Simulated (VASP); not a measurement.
# How SCF solver and PAW data sets change a VASP run on TiAl3, part 2 of 3

A convergence test on TiAl3: the SCF solver and PAW data sets. The series runs use PBEsol. The start is a computed cell from the Materials Project.

VASP 6.6.1, plane waves and PAW; the level of theory is named at each step.

So far. Step 2 (SCF solver: ALGO = Normal): The series starts at -5.5572 eV an atom and -0.71 GPa, after 13 cycles in 6.4 s. Step 3 (SCF solver: ALGO = Fast): Against the first of the series the energy moves by +0.01 meV an atom and the pressure by +0.12 GPa, after 29 cycles in 15 s.

### Step 5. SCF solver: ALGO = All

Level of this step: PBEsol; plane waves and PAW (Ti_sv, Al) (VASP).

INCAR reads:

```
SYSTEM = TiAl3
PREC = Accurate
ENCUT = 400
EDIFF = 1E-06
NELM = 100
ISMEAR = -1
SIGMA = 0.05
LREAL = .FALSE.
ALGO = All
GGA = PS
NBANDS = 16
LASPH = .TRUE.
LORBIT = 11
LWAVE = .FALSE.
LCHARG = .FALSE.
KPAR = 4
ISIF = 2
```

POSCAR reads:

```
TiAl3
1.0
    0.0000000000     -3.8222135426      0.0000000000
   -3.8222135426      0.0000000000      0.0000000000
    1.9111067713     -1.9111067713     -4.2806687947
Ti Al
1 3
Direct
    0.0000000000      0.0000000000      0.0000000000
    0.5000000000      0.5000000000      0.0000000000
    0.7500000000      0.7500000000      0.5000000000
    0.2500000000      0.2500000000      0.5000000000
```

KPOINTS reads:

```
Automatic mesh
0
Gamma
8 8 8
0 0 0
```

PAW data sets: Ti_sv and Al (PBE family, release 64).

Command:

```console
> mpirun -np 4 vasp_std
```

Output:

```text
[... set-up lines as in an earlier step ...]
 entering main loop
       N       E                     dE             d eps       ncg     rms           ort
DAV:   1     0.985587361738E+02    0.98559E+02   -0.85785E+03   944   0.109E+03
DAV:   2    -0.173265030496E+02   -0.11589E+03   -0.11404E+03   944   0.276E+02
DAV:   3    -0.241906285523E+02   -0.68641E+01   -0.67435E+01   944   0.631E+01
DAV:   4    -0.243419403486E+02   -0.15131E+00   -0.15125E+00   944   0.924E+00
DAV:   5    -0.243476001423E+02   -0.56598E-02   -0.56596E-02   944   0.167E+00
SDA:   6    -0.156450434685E+02    0.87026E+01   -0.56596E-02   944   0.398E+02   0.000E+00
 gam= 0.000 g(H,U,f)=  0.304E+02 0.929E+01 0.108E+00 ort(H,U,f) = 0.000E+00 0.000E+00 0.000E+00
 gam= 0.000 trial= 0.400  step=  0.2490 mean=  0.4000
CGA:   7    -0.209196092335E+02   -0.52746E+01   -0.49517E+01   944   0.534E+01   0.396E+00
 gam= 0.134 g(H,U,f)=  0.429E+01 0.104E+01 0.112E-01 ort(H,U,f) =-0.305E+01 0.342E+01 0.348E-01
 gam= 0.134 trial= 0.385  step=  0.3685 mean=  0.3849
[...]
gam= 0.366 trial= 0.405  step=  0.4977 mean=  0.4054
CGA:  21    -0.222346169867E+02   -0.35090E-05   -0.34811E-05   944   0.100E-04   0.579E-06
 gam= 0.723 g(H,U,f)=  0.745E-05 0.250E-05 0.453E-07 ort(H,U,f) = 0.959E-06-0.402E-06 0.221E-07
 gam= 0.723 trial= 0.415  step=  0.4611 mean=  0.4146
CGA:  22    -0.222346193941E+02   -0.24074E-05   -0.24013E-05   944   0.363E-05   0.248E-06
 gam= 0.363 g(H,U,f)=  0.355E-05 0.760E-07 0.134E-08 ort(H,U,f) = 0.129E-06 0.108E-06 0.104E-07
 gam= 0.363 trial= 0.419  step=  0.7642 mean=  0.4192
CGA:  23    -0.222346208211E+02   -0.14270E-05   -0.14215E-05   944   0.334E-05   0.294E-07
 gam= 0.921 g(H,U,f)=  0.260E-05 0.730E-06 0.101E-07 ort(H,U,f) = 0.562E-06-0.519E-06-0.131E-07
 gam= 0.921 trial= 0.454  step=  0.4709 mean=  0.4537
CGA:  24    -0.222346216140E+02   -0.79289E-06   -0.79383E-06   944   0.208E-05  -0.224E-07
 gam= 0.622 g(H,U,f)=  0.194E-05 0.137E-06 0.682E-08 ort(H,U,f) = 0.510E-07-0.655E-07-0.789E-08
 gam= 0.622 trial= 0.455  step=  0.9833 mean=  0.4555
CGA:  25    -0.222346225604E+02   -0.94648E-06   -0.10164E-05   944   0.187E-05  -0.263E-06
 gam= 0.899 g(H,U,f)=  0.178E-05 0.890E-07 0.429E-08 ort(H,U,f) =-0.250E-06-0.137E-07 0.395E-09
 gam= 0.899 trial= 0.508  step=  0.6129 mean=  0.5082
 final diagonalization occupied
   1 F= -.22234623E+02 E0= -.22228922E+02  d E =-.114018E-01
```

It took 12 s on 4 MPI ranks of Intel Xeon 6975P-C (Granite Rapids), shared host; peak memory 0.82 GiB.

From OUTCAR (step 5):

```text
  Total       -0.2033004     -0.2033004     -0.2108082      0.0000000      0.0000000      0.0000000
  in kB       -5.2084357     -5.2084357     -5.4007808      0.0000000      0.0000000      0.0000000
  external PRESSURE =      -5.2725508 kB  Pullay stress =       0.0000000 kB

 POSITION                                       TOTAL-FORCE (eV/Angst)
 -----------------------------------------------------------------------------------
      0.00000      0.00000      0.00000         0.000000      0.000000      0.000000
     -1.91111     -1.91111      0.00000         0.000000      0.000000      0.000000
     -1.91111     -3.82221     -2.14033         0.000000     -0.000000      0.000000
      0.00000     -1.91111     -2.14033        -0.000000     -0.000000      0.000000
 -----------------------------------------------------------------------------------
    total drift:                                0.000000     -0.000000      0.000000

  FREE ENERGIE OF THE ION-ELECTRON SYSTEM (eV)
  ---------------------------------------------------
  free  energy   TOTEN  =       -22.2346225604 eV

  energy  without entropy=      -22.2232207985  energy(sigma->0) =      -22.22892168

[... 2 parts as in an earlier step ...]

[... 1 further part left out ...]
[key lines of the parts left out:]
E-fermi :   8.2905
```

Against the first of the series the energy stays within 0.01 meV an atom; the pressure moves by +0.18 GPa, after 25 cycles in 12 s.

### Step 6. SCF solver: ALGO = Damped

INCAR, as its differences from that of step 5:

```diff
@@ -8,3 +8,3 @@
 LREAL = .FALSE.
-ALGO = All
+ALGO = Damped
 GGA = PS
```

POSCAR is that of step 5.

KPOINTS is that of step 5.

Command:

```console
> mpirun -np 4 vasp_std
```

Output:

```text
[... set-up lines as in an earlier step ...]
 entering main loop
       N       E                     dE             d eps       ncg     rms           ort
DAV:   1     0.165431106412E+03    0.16543E+03   -0.78045E+03   944   0.109E+03
DAV:   2     0.148692277484E+02   -0.15056E+03   -0.14857E+03   944   0.326E+02
DAV:   3    -0.144679366379E+02   -0.29337E+02   -0.28920E+02   944   0.148E+02
DAV:   4    -0.225402085891E+02   -0.80723E+01   -0.79585E+01   944   0.739E+01
[...]
DMP:  25    -0.222346175216E+02   -0.17716E-05   -0.13175E-05   944   0.217E-05   0.294E-05
DMP:  26    -0.222346187337E+02   -0.12121E-05   -0.87976E-06   944   0.117E-05   0.269E-05
DMP:  27    -0.222346195434E+02   -0.80974E-06   -0.64993E-06   944   0.951E-06   0.176E-05
 final diagonalization occupied
   1 F= -.22234620E+02 E0= -.22228918E+02  d E =-.114029E-01
```

The job ended after 9.4 s (4 MPI ranks; peak memory 0.82 GiB; 33 s of CPU time).

Parts of OUTCAR (step 6):

```text
  Total       -0.2114048     -0.2114048     -0.2179262      0.0000000      0.0000000      0.0000000
  in kB       -5.4160657     -5.4160657     -5.5831403      0.0000000      0.0000000      0.0000000
  external PRESSURE =      -5.4717573 kB  Pullay stress =       0.0000000 kB

 POSITION                                       TOTAL-FORCE (eV/Angst)
 -----------------------------------------------------------------------------------
      0.00000      0.00000      0.00000        -0.000000     -0.000000      0.000000
     -1.91111     -1.91111      0.00000        -0.000000     -0.000000      0.000000
     -1.91111     -3.82221     -2.14033        -0.000000      0.000000      0.000000
      0.00000     -1.91111     -2.14033         0.000000     -0.000000      0.000000
 -----------------------------------------------------------------------------------
    total drift:                                0.000000     -0.000000      0.000000

  FREE ENERGIE OF THE ION-ELECTRON SYSTEM (eV)
  ---------------------------------------------------
  free  energy   TOTEN  =       -22.2346195434 eV

  energy  without entropy=      -22.2232166583  energy(sigma->0) =      -22.22891810

[... 2 parts as in an earlier step ...]

[... 1 further part left out ...]
[key lines of the parts left out:]
E-fermi :   8.2904
```

Against the first of the series the energy stays within 0.01 meV an atom; the pressure moves by +0.16 GPa, after 27 cycles in 9.4 s.

### Step 7. SCF solver: AMIX = 0.1, BMIX = 0.01

INCAR, as its differences from that of step 6:

```diff
@@ -8,3 +8,3 @@
 LREAL = .FALSE.
-ALGO = Damped
+ALGO = Normal
 GGA = PS
@@ -17 +17,3 @@
 ISIF = 2
+AMIX = 0.1
+BMIX = 0.01
```

POSCAR is that of step 6.

KPOINTS is that of step 6.

Command:

```console
> mpirun -np 4 vasp_std
```

Output:

```text
[... set-up lines as in an earlier step ...]
 entering main loop
       N       E                     dE             d eps       ncg     rms          rms(c)
[... 5 cycles as in an earlier step ...]
DAV:   6    -0.229623716936E+02    0.13852E+01   -0.22835E+00  2776   0.119E+01    0.801E+00
DAV:   7    -0.223924014849E+02    0.56997E+00   -0.54169E+00  2880   0.166E+01    0.377E+00
DAV:   8    -0.234516316269E+02   -0.10592E+01   -0.11431E+01  2640   0.237E+01    0.766E+00
DAV:   9    -0.222645188062E+02    0.11871E+01   -0.92556E+00  2608   0.233E+01    0.154E+00
[...]
DAV:  15    -0.222347390396E+02   -0.55821E-05   -0.11325E-05  2400   0.289E-02    0.107E-01
DAV:  16    -0.222346253364E+02    0.11370E-03   -0.59487E-04  2712   0.174E-01    0.102E-02
DAV:  17    -0.222346249626E+02    0.37377E-06   -0.75448E-06  2336   0.191E-02
   1 F= -.22234625E+02 E0= -.22228922E+02  d E =-.114058E-01
```

Run time: 8 s. Hardware: 4 MPI ranks; peak memory 0.72 GiB; 29 s of CPU time.

Parts of OUTCAR (step 7):

```text
  Total       -0.1787955     -0.1787955     -0.1825003      0.0000000     -0.0000000     -0.0000000
  in kB       -4.5806357     -4.5806357     -4.6755501      0.0000000     -0.0000000     -0.0000000
  external PRESSURE =      -4.6122739 kB  Pullay stress =       0.0000000 kB

 POSITION                                       TOTAL-FORCE (eV/Angst)
 -----------------------------------------------------------------------------------
      0.00000      0.00000      0.00000         0.000000     -0.000000      0.000000
     -1.91111     -1.91111      0.00000         0.000000     -0.000000      0.000000
     -1.91111     -3.82221     -2.14033        -0.000000     -0.000000      0.000000
      0.00000     -1.91111     -2.14033        -0.000000      0.000000      0.000000
 -----------------------------------------------------------------------------------
    total drift:                                0.000000     -0.000000      0.000000

  FREE ENERGIE OF THE ION-ELECTRON SYSTEM (eV)
  ---------------------------------------------------
  free  energy   TOTEN  =       -22.2346249626 eV

  energy  without entropy=      -22.2232191838  energy(sigma->0) =      -22.22892207

[... 2 parts as in an earlier step ...]

[... 1 further part left out ...]
[key lines of the parts left out:]
E-fermi :   8.2898
```

Against the first of the series the energy stays within 0.01 meV an atom; the pressure moves by +0.25 GPa, after 17 cycles in 8 s.

### Step 8. SCF solver: AMIX = 0.8

INCAR, as its differences from that of step 7:

```diff
@@ -17,3 +17,2 @@
 ISIF = 2
-AMIX = 0.1
-BMIX = 0.01
+AMIX = 0.8
```

POSCAR is that of step 7.

KPOINTS is that of step 7.

Command:

```console
> mpirun -np 4 vasp_std
```

Output:

```text
[... set-up lines as in an earlier step ...]
 entering main loop
       N       E                     dE             d eps       ncg     rms          rms(c)
[... 5 cycles as in an earlier step ...]
DAV:   6    -0.363398189273E+02   -0.11992E+02   -0.14395E+02  2664   0.783E+01    0.349E+01
DAV:   7    -0.224106476013E+02    0.13929E+02   -0.15764E+02  2736   0.820E+01    0.435E+00
DAV:   8    -0.223146733263E+02    0.95974E-01   -0.39286E+00  2360   0.125E+01    0.218E+00
DAV:   9    -0.222503513746E+02    0.64322E-01   -0.28002E-01  2448   0.375E+00    0.913E-01
[...]
DAV:  13    -0.222346351072E+02   -0.15532E-04   -0.91040E-05  2792   0.854E-02    0.245E-02
DAV:  14    -0.222346234609E+02    0.11646E-04   -0.65534E-05  2368   0.627E-02    0.468E-03
DAV:  15    -0.222346237983E+02   -0.33746E-06   -0.18191E-06  2008   0.998E-03
   1 F= -.22234624E+02 E0= -.22228923E+02  d E =-.114019E-01
```

Run time: 7.2 s. Hardware: 4 MPI ranks; peak memory 0.72 GiB; 25 s of CPU time.

Parts of OUTCAR (step 8):

```text
  Total       -0.2197577     -0.2197577     -0.2265136      0.0000000     -0.0000000      0.0000000
  in kB       -5.6300629     -5.6300629     -5.8031432      0.0000000     -0.0000000      0.0000000
  external PRESSURE =      -5.6877563 kB  Pullay stress =       0.0000000 kB

 POSITION                                       TOTAL-FORCE (eV/Angst)
 -----------------------------------------------------------------------------------
      0.00000      0.00000      0.00000         0.000000      0.000000      0.000000
     -1.91111     -1.91111      0.00000         0.000000      0.000000      0.000000
     -1.91111     -3.82221     -2.14033        -0.000000     -0.000000      0.000000
      0.00000     -1.91111     -2.14033         0.000000      0.000000      0.000000
 -----------------------------------------------------------------------------------
    total drift:                                0.000000     -0.000000      0.000000

  FREE ENERGIE OF THE ION-ELECTRON SYSTEM (eV)
  ---------------------------------------------------
  free  energy   TOTEN  =       -22.2346237983 eV

  energy  without entropy=      -22.2232219251  energy(sigma->0) =      -22.22892286

[... 2 parts as in an earlier step ...]

[... 1 further part left out ...]
[key lines of the parts left out:]
E-fermi :   8.2906
```

Against the first of the series the energy stays within 0.01 meV an atom; the pressure moves by +0.14 GPa, after 15 cycles in 7.2 s.

### Step 9. SCF solver: IMIX = 1, AMIX = 0.2

INCAR, as its differences from that of step 8:

```diff
@@ -17,2 +17,3 @@
 ISIF = 2
-AMIX = 0.8
+IMIX = 1
+AMIX = 0.2
```

POSCAR is that of step 8.

KPOINTS is that of step 8.

Command:

```console
> mpirun -np 4 vasp_std
```

Output:

```text
[... set-up lines as in an earlier step ...]
 entering main loop
       N       E                     dE             d eps       ncg     rms          rms(c)
[... 5 cycles as in an earlier step ...]
DAV:   6    -0.224806174269E+02    0.18670E+01   -0.61041E+00  2696   0.197E+01    0.548E+00
DAV:   7    -0.223277650228E+02    0.15285E+00   -0.70234E-01  2784   0.601E+00    0.351E+00
DAV:   8    -0.222919767517E+02    0.35788E-01   -0.22766E-02  2184   0.112E+00    0.272E+00
DAV:   9    -0.222699639393E+02    0.22013E-01   -0.64587E-03  2656   0.528E-01    0.212E+00
[...]
DAV:  28    -0.222346249459E+02    0.20144E-05   -0.10130E-06  1208   0.757E-03    0.307E-02
DAV:  29    -0.222346238586E+02    0.10872E-05   -0.68132E-07  1128   0.673E-03    0.252E-02
DAV:  30    -0.222346233067E+02    0.55199E-06   -0.50776E-07  1080   0.628E-03
   1 F= -.22234623E+02 E0= -.22228922E+02  d E =-.114024E-01
```

Elapsed: 13 s, on 4 MPI ranks; peak memory 0.68 GiB.

OUTCAR, selected parts (step 9):

```text
  Total       -0.2337454     -0.2337454     -0.2420613      0.0000000      0.0000000      0.0000000
  in kB       -5.9884172     -5.9884172     -6.2014655      0.0000000      0.0000000      0.0000000
  external PRESSURE =      -6.0594333 kB  Pullay stress =       0.0000000 kB

 POSITION                                       TOTAL-FORCE (eV/Angst)
 -----------------------------------------------------------------------------------
      0.00000      0.00000      0.00000        -0.000000      0.000000      0.000000
     -1.91111     -1.91111      0.00000        -0.000000      0.000000      0.000000
     -1.91111     -3.82221     -2.14033        -0.000000     -0.000000      0.000000
      0.00000     -1.91111     -2.14033         0.000000      0.000000      0.000000
 -----------------------------------------------------------------------------------
    total drift:                                0.000000     -0.000000      0.000000

  FREE ENERGIE OF THE ION-ELECTRON SYSTEM (eV)
  ---------------------------------------------------
  free  energy   TOTEN  =       -22.2346233067 eV

  energy  without entropy=      -22.2232208885  energy(sigma->0) =      -22.22892210

[... 2 parts as in an earlier step ...]

[... 1 further part left out ...]
[key lines of the parts left out:]
E-fermi :   8.2906
```

Against the first of the series the energy stays within 0.01 meV an atom; the pressure moves by +0.10 GPa, after 30 cycles in 13 s.

### Step 10. The SCF solver series as a table

This step: convergence of PBEsol results with the solver; plane waves and PAW (VASP 6.6.1).

No new run; the numbers come from the runs before.

Differences are taken from the run with ALGO = Normal. Results of the series, by row:

```tsv
setting	status	energy less the reference (meV/atom)	pressure (GPa)	SCF cycles	wall time (s)
ALGO = Normal	converged	0	-0.7083	13	6.4
ALGO = Fast	converged	0.01418	-0.5859	29	15
ALGO = VeryFast	not_converged	-	-	-	45
ALGO = All	converged	0.001615	-0.5273	25	11.8
ALGO = Damped	converged	0.00251	-0.5472	27	9.4
AMIX = 0.1, BMIX = 0.01	converged	0.001517	-0.4612	17	8
AMIX = 0.8	converged	0.00132	-0.5688	15	7.2
IMIX = 1, AMIX = 0.2	converged	0.00151	-0.6059	30	13
```

### Step 11. PAW data sets: minimal 64: Ti Al

This step: PBEsol; plane waves and PAW (Ti, Al) (VASP 6.6.1).

Data sets differ in which electrons are valence and how hard the partial waves are.

INCAR, as its differences from that of step 9:

```diff
@@ -10,3 +10,3 @@
 GGA = PS
-NBANDS = 16
+NBANDS = 12
 LASPH = .TRUE.
@@ -17,3 +17 @@
 ISIF = 2
-IMIX = 1
-AMIX = 0.2
```

POSCAR is that of step 9.

KPOINTS is that of step 9.

The projector-augmented-wave data sets are Ti and Al (PBE family, release 64).

Command:

```console
> mpirun -np 4 vasp_std
```

Output:

```text
[... set-up lines as in an earlier step ...]
 entering main loop
       N       E                     dE             d eps       ncg     rms          rms(c)
DAV:   1     0.207109913819E+02    0.20711E+02   -0.40403E+03  1424   0.706E+02
DAV:   2    -0.220522105382E+02   -0.42763E+02   -0.39934E+02  1424   0.131E+02
DAV:   3    -0.241720373817E+02   -0.21198E+01   -0.20245E+01  2004   0.285E+01
DAV:   4    -0.242072744804E+02   -0.35237E-01   -0.35139E-01  1736   0.352E+00
DAV:   5    -0.242078468909E+02   -0.57241E-03   -0.57235E-03  1812   0.490E-01    0.138E+01
DAV:   6    -0.228031872742E+02    0.14047E+01   -0.17858E+01  2056   0.302E+01    0.485E+00
DAV:   7    -0.223281767472E+02    0.47501E+00   -0.63500E+00  2040   0.230E+01    0.458E+00
DAV:   8    -0.222029187416E+02    0.12526E+00   -0.90106E-01  2016   0.875E+00    0.129E+00
DAV:   9    -0.221786472724E+02    0.24271E-01   -0.20220E-01  2016   0.414E+00    0.327E-01
DAV:  10    -0.221770696263E+02    0.15776E-02   -0.76335E-03  2040   0.739E-01    0.783E-02
DAV:  11    -0.221770159316E+02    0.53695E-04   -0.49982E-04  2168   0.172E-01    0.311E-02
DAV:  12    -0.221770152197E+02    0.71183E-06   -0.35521E-05  1980   0.492E-02    0.139E-02
DAV:  13    -0.221770132559E+02    0.19638E-05   -0.12627E-05  2076   0.328E-02    0.534E-03
DAV:  14    -0.221770128228E+02    0.43312E-06   -0.59000E-07   984   0.813E-03
   1 F= -.22177013E+02 E0= -.22171254E+02  d E =-.115171E-01
```

Elapsed: 5.8 s, on 4 MPI ranks; peak memory 0.72 GiB.

Parts of OUTCAR (step 11):

```text
   k-points           NKPTS =     59   k-points in BZ     NKDIM =     59   number of bands    NBANDS=     12

   NELECT =      13.0000    total number of electrons

 E-fermi :   6.8036

 k-point     1 :       0.0000    0.0000    0.0000
  band No.  band energies     occupation
    ...
      2       3.9486      2.00000
      3       4.1902      2.00000
      4       5.3761      2.00000
      5       5.5765      2.00000
      6       5.5765      2.00000
      7       7.6241      0.00000
      8       8.5589      0.00000
      9       8.5589      0.00000
     10       9.0250      0.00000
     11       9.3220      0.00000
    ...

  Total       -0.2105932     -0.2105932     -0.2316386      0.0000000      0.0000000     -0.0000000
  in kB       -5.3952732     -5.3952732     -5.9344438      0.0000000      0.0000000     -0.0000000
  external PRESSURE =      -5.5749967 kB  Pullay stress =       0.0000000 kB

 POSITION                                       TOTAL-FORCE (eV/Angst)
 -----------------------------------------------------------------------------------
      0.00000      0.00000      0.00000        -0.000000      0.000000      0.000000
     -1.91111     -1.91111      0.00000        -0.000000      0.000000      0.000000
     -1.91111     -3.82221     -2.14033        -0.000000      0.000000      0.000000
      0.00000     -1.91111     -2.14033         0.000000     -0.000000      0.000000
 -----------------------------------------------------------------------------------
    total drift:                                0.000000     -0.000000      0.000000

  FREE ENERGIE OF THE ION-ELECTRON SYSTEM (eV)
  ---------------------------------------------------
  free  energy   TOTEN  =       -22.1770128228 eV

  energy  without entropy=      -22.1654956783  energy(sigma->0) =      -22.17125425

[... 7 parts as in an earlier step ...]

[... 9 further parts left out ...]
```

The data set Ti keeps the semicore shell frozen, which is cheaper and a little less accurate.

Numbers from this step:

| Quantity | Value |
| --- | --- |
| SCF cycles | 14 |
| electrons | 13 |
| bands | 12 |
| free energy (TOTEN) | -22.18 eV |
| energy at zero smearing | -22.17 eV |
| Fermi energy | 6.804 eV |
| pressure | -0.5575 GPa |

The series starts at -5.5428 eV an atom and -0.56 GPa, after 14 cycles in 5.8 s.

### Step 12. PAW data sets: recommended 64: Ti sv Al

This step: PBEsol; plane waves and PAW (Ti_sv, Al) (VASP 6.6.1).

INCAR, as its differences from that of step 11:

```diff
@@ -10,3 +10,3 @@
 GGA = PS
-NBANDS = 12
+NBANDS = 16
 LASPH = .TRUE.
```

POSCAR is that of step 11.

KPOINTS is that of step 11.

Potentials, in the order of the species: Ti_sv and Al (PBE family, release 64).

Command:

```console
> mpirun -np 4 vasp_std
```

Output:

```text
[... set-up lines as in an earlier step ...]
 entering main loop
       N       E                     dE             d eps       ncg     rms          rms(c)
[... 13 cycles as in an earlier step ...]
   1 F= -.22234627E+02 E0= -.22228928E+02  d E =-.113975E-01
```

Run time: 6.4 s. Hardware: 4 MPI ranks; peak memory 0.72 GiB.

OUTCAR, selected parts (step 12):

```text
[... 6 parts as in an earlier step ...]

[... 1 further part left out ...]
[key lines of the parts left out:]
E-fermi :   8.2917
```

With 21 valence electrons the pressure is -0.71 GPa, -0.15 GPa from the first of the series, after 13 cycles in 6.4 s.

[end of part 2 of 3]

[Lines on the potential files, build, host, timing and source positions are cut from VASP's logs without a mark.]

[Logs are printed without paths, hosts, clocks, repeated set-up lines and the standing remarks that a program may print on its own settings, such as how far it seeks lower states.]

[Hosts, paths, dates, database ids (printed as entryN), source tags and the programs' standing remarks are cut or masked in the printed files.]

[A measured line is paired with the nearest computed mode of its activity, which favours agreement.]

[In band tables of VASP the shares of atoms and orbitals are scaled to a sum of 1 inside the atoms' spheres.]
